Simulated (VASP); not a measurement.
# Ca5Mg (P-6m2) in VASP: single point with r2SCAN

Aim: the single point of Ca5Mg with r2SCAN.

Everything below comes from runs of VASP 6.6.1. Logs are shortened: lines on timing, memory, paths and dates and some standing lists are left out, and cuts for length are marked.

## 1. The cell of the first run

It takes space group P-6m2 (No. 187, hexagonal). Conventional cell: a = 3.788 Å, b = 3.788 Å, c = 17.968 Å, α = 90.00°, β = 90.00°, γ = 120.00°. Ca (site symmetry 3m) has 3 Mg at 3.42 Å and 9 Ca at 3.79 to 3.86 Å within 4.5 Å. Within 5.0 Å of Ca (site symmetry 3m) lie 12 Ca at 3.79 to 3.86 Å. Ca (site symmetry -6m2) has 12 Ca at 3.79 to 3.85 Å within 5.0 Å. Within 4.5 Å of Mg (site symmetry -6m2) lie 6 Ca at 3.42 Å and 6 Mg at 3.79 Å.

## 2. Single point, r2SCAN (strained)

POSCAR

```
Ca5Mg
1.0
    3.7882059893      0.0000000000      0.0000000000
   -1.8941029947      3.2806826216      0.0000000000
    0.0000000000      0.0000000000     17.9680905534
Ca Mg
5 1
Direct
    0.6666666700      0.3333333300      0.8533704100
    0.0000000000      0.0000000000      0.6760535600
    0.6666666700      0.3333333300      0.5000000000
    0.0000000000      0.0000000000      0.3239464400
    0.6666666700      0.3333333300      0.1466295900
    0.0000000000      0.0000000000      0.0000000000
```

INCAR.step1

```
PREC = Accurate
ENCUT = 520
ISMEAR = 0
SIGMA = 0.1
LREAL = F
LASPH = T
NELM = 80
NBANDS = 35
GGA = PE
ALGO = Normal
EDIFF = 1E-4
LWAVE = T
LCHARG = F
```

INCAR.step2

```
PREC = Accurate
ENCUT = 520
EDIFF = 1E-6
ISMEAR = 0
SIGMA = 0.1
LREAL = F
LASPH = T
NELM = 80
ALGO = Normal
ISIF = 2
LWAVE = F
LCHARG = F
METAGGA = R2SCAN
LMIXTAU = T
NBANDS = 35
ISTART = 1
```

KPOINTS

```
Automatic mesh
0
Gamma
  12 12 2
```

Potentials or basis: VASP PAW PBE potentials, release 64 (Ca_sv, Mg).

Started as:

```bash
> cat potpaw_PBE.64/Ca_sv/POTCAR potpaw_PBE.64/Mg/POTCAR > POTCAR
> cp INCAR.step1 INCAR
> mpirun -np 1 vasp_std > vasp.out
> cp INCAR.step2 INCAR
> mpirun -np 1 vasp_std > vasp.out
```

OUTCAR:

```text
PREC = Accurate
   ENCUT = 520
   EDIFF = 1E-6
   ISMEAR = 0
   LREAL = F
   LASPH = T
   NELM = 80
   ISIF = 2
   METAGGA = R2SCAN
   ISTART = 1

 ion  position               nearest neighbor table
   1  0.667  0.333  0.853-
   2  0.000  0.000  0.676-
   3  0.667  0.333  0.500-
   4  0.000  0.000  0.324-
   5  0.667  0.333  0.147-
   6  0.000  0.000  0.000-

  LATTYP: Found a hexagonal cell.
 ALAT       =     3.7882059893
 C/A-ratio  =     4.7431661858

  Lattice vectors:

 A1 = (   3.7882059893,   0.0000000000,   0.0000000000)
 A2 = (  -1.8941029947,   3.2806826216,   0.0000000000)
 A3 = (   0.0000000000,   0.0000000000,  17.9680905534)

Analysis of symmetry for initial positions (statically):
=====================================================================
 Subroutine PRICEL returns:
 Original cell was already a primitive cell.

 Routine SETGRP: Setting up the symmetry group for a
 hexagonal supercell.

 Subroutine GETGRP returns: Found 12 space group operations
 (whereof 12 operations were pure point group operations)
 out of a pool of 24 trial point group operations.

The static configuration has the point symmetry D_3h.

Analysis of symmetry for dynamics (positions and initial velocities):
=====================================================================
 Subroutine PRICEL returns:
 Original cell was already a primitive cell.

 Routine SETGRP: Setting up the symmetry group for a
 hexagonal supercell.

 Subroutine GETGRP returns: Found 12 space group operations
 (whereof 12 operations were pure point group operations)
 out of a pool of 24 trial point group operations.

The dynamic configuration has the point symmetry D_3h.

 Subroutine INISYM returns: Found 12 space group operations
 (whereof 12 operations are pure point group operations),
 and found     1 'primitive' translations

----------------------------------------------------------------------------------------

                                     Primitive cell

  volume of cell :     223.3057

  direct lattice vectors                    reciprocal lattice vectors
     3.788205989  0.000000000  0.000000000     0.263977197  0.152407306  0.000000000
    -1.894102995  3.280682622  0.000000000     0.000000000  0.304814612  0.000000000
     0.000000000  0.000000000 17.968090553     0.000000000  0.000000000  0.055654216

  length of vectors
     3.788205989  3.788205989 17.968090553     0.304814612  0.304814612  0.055654216

  position of ions in fractional coordinates (direct lattice)
     0.666666670  0.333333330  0.853370410
     0.000000000  0.000000000  0.676053560
     0.666666670  0.333333330  0.500000000
     0.000000000  0.000000000  0.323946440
     0.666666670  0.333333330  0.146629590
     0.000000000  0.000000000  0.000000000

  ion indices of the primitive-cell ions
   primitive index   ion index
                 1           1
                 2           2
                 3           3
                 4           4
                 5           5
                 6           6

----------------------------------------------------------------------------------------

 KPOINTS: Automatic mesh

Automatic generation of k-mesh.
 Grid dimensions read from file:
 generate k-points for:   12   12    2

 Generating k-lattice:

  Cartesian coordinates                     Fractional coordinates (reciprocal lattice)
     0.021998100  0.012700609  0.000000000     0.083333333 -0.000000000  0.000000000
     0.000000000  0.025401218  0.000000000     0.000000000  0.083333333  0.000000000
     0.000000000  0.000000000  0.027827108     0.000000000  0.000000000  0.500000000

  Length of vectors
     0.025401218  0.025401218  0.027827108

  Shift w.r.t. Gamma in fractional coordinates (k-lattice)
     0.000000000  0.000000000  0.000000000

 Subroutine IBZKPT returns following result:
 ===========================================

 Found     38 irreducible k-points:

 Following reciprocal coordinates:
            Coordinates               Weight
  0.000000  0.000000  0.000000      1.000000
  0.083333  0.000000  0.000000      6.000000
  0.166667  0.000000  0.000000      6.000000
  0.250000  0.000000  0.000000      6.000000
  0.333333  0.000000  0.000000      6.000000
  0.416667  0.000000  0.000000      6.000000
[... 16 lines left out ...]
  0.250000  0.000000  0.500000      6.000000
  0.333333  0.000000  0.500000      6.000000
 [... further k-points ...]
   k-points           NKPTS =     38   k-points in BZ     NKDIM =     38   number of bands    NBANDS=     35
   number of dos      NEDOS =    301   number of ions     NIONS =      6
   total plane-waves  NPLWV = 109760
   dimension x,y,z NGX =    28 NGY =   28 NGZ =  140
   dimension x,y,z NGXF=    56 NGYF=   56 NGZF=  280
   ions per type =               5   1
   NGX,Y,Z   is equivalent  to a cutoff of  12.29, 12.29, 12.95 a.u.
   NGXF,Y,Z  is equivalent  to a cutoff of  24.58, 24.58, 25.91 a.u.
 SYSTEM =  unknown system
   PREC   = accura    normal or accurate (medium, high low for compatibility)
   ISTART =      1    job   : 0-new  1-cont  2-samecut
   ICHARG =      0    charge: 1-file 2-atom 10-const
   ISPIN  =      1    spin polarized calculation?
   LNONCOLLINEAR =      F non collinear calculations
   LSORBIT =      F    spin-orbit coupling
   LASPH  =      T    aspherical Exc in radial PAW
   ENCUT  =  520.0 eV  38.22 Ry    6.18 a.u.   7.04  7.04 33.41*2*pi/ulx,y,z
   NELM   =     80;   NELMIN=  2; NELMDL=  0     # of ELM steps
   EDIFF  = 0.1E-05   stopping-criterion for ELM
   LREAL  =      F    real-space projection
   EDIFFG = 0.1E-04   stopping-criterion for IOM
   NSW    =      0    number of steps for IOM
   IBRION =     -1    ionic relax: 0-MD 1-quasi-New 2-CG
   NFREE  =      0    steps in history (QN), initial steepest desc. (CG)
   ISIF   =      2    stress and relaxation
   ISYM   =      2    0-nonsym 1-usesym 2-fastsym
   POTIM  = 0.5000    time-step for ionic-motion
   TEBEG  =    0.0;   TEEND  =   0.0 temperature during run
   PSTRESS=    0.0 pullay stress
   NELECT =      52.0000    total number of electrons
   NUPDOWN=      -1.0000    fix difference up-down
   EMIN   =  10.00;   EMAX   =-10.00  energy-range for DOS
   EFERMI =   0.00;   METHOD = LEGACY
   ISMEAR =     0;   SIGMA  =   0.10  broadening in eV -4-tet -1-fermi 0-gaus
   EFERMI_NEDOS =   21; number of points for ismear=-14 and -15
   IALGO  =     38    algorithm
   IMIX   =      4    mixing-type and parameters
     AMIX     =   0.40;   BMIX     =  1.00
     AMIX_MAG =   1.60;   BMIX_MAG =  1.00
  volume/ion in A,a.u.               =      37.22       251.16
  Fermi-wavevector in a.u.,A,eV,Ry     =   1.007185  1.903304 13.802052  1.014422
  Thomas-Fermi vector in A             =   2.139974
   LORBIT       =      0    0 simple, 1 ext, 2 COOP (PROOUT), +10 PAW based schemes
   METAGGA = R2SCAN    functional components
   LHFCALC =     F    Hartree Fock is set to
   AEXX    =    0.0000 exact exchange contribution
   IVDW    =     0    specifies the selected vdW correction
   LEPSILON=     F    determine dielectric tensor
   LRPA    =     F    only Hartree local field effects (RPA)
 non-spin polarized calculation
 Gauss-broadening in eV      SIGMA  =   0.10
  energy-cutoff  :      520.00
  volume of cell :      223.31
 maximum number of plane-waves:      6051
   NGX = 15   NGY = 15   NGZ = 67

 number of electron      52.0000005 magnetization

 Free energy of the ion-electron system (eV)
  ---------------------------------------------------
  ext. energy  EPLUGINS =         0.00000000
  ---------------------------------------------------
  free energy    TOTEN  =       -38.98291358 eV

  energy without entropy =      -38.94762541  energy(sigma->0) =      -38.96526950

 E-fermi :   2.2758     XC(G=0):  -8.4684

 val. band max:        2.2711965231   @ k =   0.5000   0.0000   0.5000
 cond. band min:       2.2801614582   @ k =   0.3333   0.3333   0.0000
 fundamental gap:      0.0089649351
 Fermi energy:         2.2757908446

 k-point     1 :       0.0000    0.0000    0.0000
  band No.  band energies     occupation
      1     -41.3930      2.00000
      2     -41.3904      2.00000
      3     -41.3743      2.00000
      4     -41.2798      2.00000
      5     -41.2797      2.00000
      6     -21.5613      2.00000
[... 27 lines left out ...]
     34       4.9952      0.00000
     35       4.9968      0.00000

 k-point     2 :       0.0833    0.0000    0.0000
  band No.  band energies     occupation
      1     -41.3918      2.00000
      2     -41.3894      2.00000
      3     -41.3734      2.00000
      4     -41.2788      2.00000
      5     -41.2787      2.00000
      6     -21.5578      2.00000
[... 27 lines left out ...]
     34       4.9270      0.00000
     35       5.0704      0.00000

 k-point     3 :       0.1667    0.0000    0.0000
  band No.  band energies     occupation
      1     -41.3887      2.00000
      2     -41.3867      2.00000
      3     -41.3711      2.00000
      4     -41.2761      2.00000
      5     -41.2761      2.00000
      6     -21.5483      2.00000
[... 27 lines left out ...]
     34       4.7599      0.00000
     35       4.7762      0.00000

 k-point     4 :       0.2500    0.0000    0.0000
  band No.  band energies     occupation
      1     -41.3845      2.00000
      2     -41.3829      2.00000
      3     -41.3680      2.00000
      4     -41.2724      2.00000
      5     -41.2724      2.00000
      6     -21.5396      2.00000
[... 27 lines left out ...]
     34       4.4295      0.00000
     35       4.5348      0.00000

 k-point     5 :       0.3333    0.0000    0.0000
  band No.  band energies     occupation
      1     -41.3802      2.00000
      2     -41.3792      2.00000
      3     -41.3648      2.00000
      4     -41.2688      2.00000
      5     -41.2687      2.00000
      6     -21.5623      2.00000
[... 638 lines left out ...]
 k-point    22 :       0.1667    0.0000    0.5000
  band No.  band energies     occupation
      1     -41.3887      2.00000
      2     -41.3867      2.00000
      3     -41.3711      2.00000
      4     -41.2761      2.00000
      5     -41.2761      2.00000
      6     -21.5484      2.00000
[... 27 lines left out ...]
     34       4.6688      0.00000
     35       4.8283      0.00000

 k-point    23 :       0.2500    0.0000    0.5000
  band No.  band energies     occupation
      1     -41.3845      2.00000
      2     -41.3829      2.00000
      3     -41.3680      2.00000
      4     -41.2724      2.00000
      5     -41.2724      2.00000
      6     -21.5396      2.00000
[... 27 lines left out ...]
     34       4.3186      0.00000
     35       4.4836      0.00000

 k-point    24 :       0.3333    0.0000    0.5000
  band No.  band energies     occupation
      1     -41.3802      2.00000
      2     -41.3792      2.00000
      3     -41.3648      2.00000
      4     -41.2688      2.00000
      5     -41.2687      2.00000
      6     -21.5624      2.00000
[... 27 lines left out ...]
     34       4.1775      0.00000
     35       4.2912      0.00000

 [... further k-points ...]

------------------------ aborting loop because EDIFF is reached ----------------------------------------

  FORCE on cell =-STRESS in cart. coord.  units (eV):
  Direction    XX          YY          ZZ          XY          YZ          ZX
  --------------------------------------------------------------------------------------
  -------------------------------------------------------------------------------------
  Total        2.0718627      2.0718627      2.7594478     -0.0000000      0.0000000      0.0000000
  in kB       14.8652368     14.8652368     19.7985339     -0.0000000      0.0000000      0.0000000
  external PRESSURE =      16.5096692 kB  Pullay stress =       0.0000000 kB

 VOLUME and BASIS-vectors are now :
 -----------------------------------------------------------------------------
  energy-cutoff  :      520.00
  volume of cell :      223.31
      direct lattice vectors                 reciprocal lattice vectors
     3.788205989  0.000000000  0.000000000     0.263977197  0.152407306  0.000000000
    -1.894102995  3.280682622  0.000000000     0.000000000  0.304814612  0.000000000
     0.000000000  0.000000000 17.968090553     0.000000000  0.000000000  0.055654216

 POSITION                                       TOTAL-FORCE (eV/Angst)
 -----------------------------------------------------------------------------------
      1.89410      1.09356     15.33344        -0.000000      0.000000     -0.054826
      0.00000      0.00000     12.14739         0.000000     -0.000000      0.028647
      1.89410      1.09356      8.98405         0.000000     -0.000000     -0.000000
      0.00000      0.00000      5.82070         0.000000     -0.000000     -0.028647
      1.89410      1.09356      2.63465        -0.000000      0.000000      0.054826
      0.00000      0.00000      0.00000         0.000000      0.000000     -0.000000
 -----------------------------------------------------------------------------------
    total drift:                               -0.000051      0.000030      0.000000

  FREE ENERGIE OF THE ION-ELECTRON SYSTEM (eV)
  ---------------------------------------------------
  free  energy   TOTEN  =       -38.9829135829 eV

  energy  without entropy=      -38.9476254083  energy(sigma->0) =      -38.96526950
```

It took 24 min on 1 thread of Intel Xeon Platinum 8559C (Emerald Rapids), shared host; peak memory 0.52 GiB.

Results:

* Free energy: -38.9829 eV
* Pressure: 1.7 GPa
* Largest force: 0.055 eV/Å
* Band gap on the k mesh: zero (bands 26 and 27 overlap by 0.44 eV)

Forces in eV/Å, atoms in the order of the input:
```
Ca   0.000  0.000 -0.055
Ca   0.000  0.000  0.029
Ca   0.000  0.000  0.000
Ca   0.000  0.000 -0.029
Ca   0.000  0.000  0.055
Mg   0.000  0.000  0.000
```

Stress tensor (GPa, compression positive):
```
1.49 0.00 0.00
0.00 1.49 0.00
0.00 0.00 1.98
```

Caveat: the cell differs from its parent crystal (strained); the PAW data sets were made with another functional, which shifts forces and pressure a little.
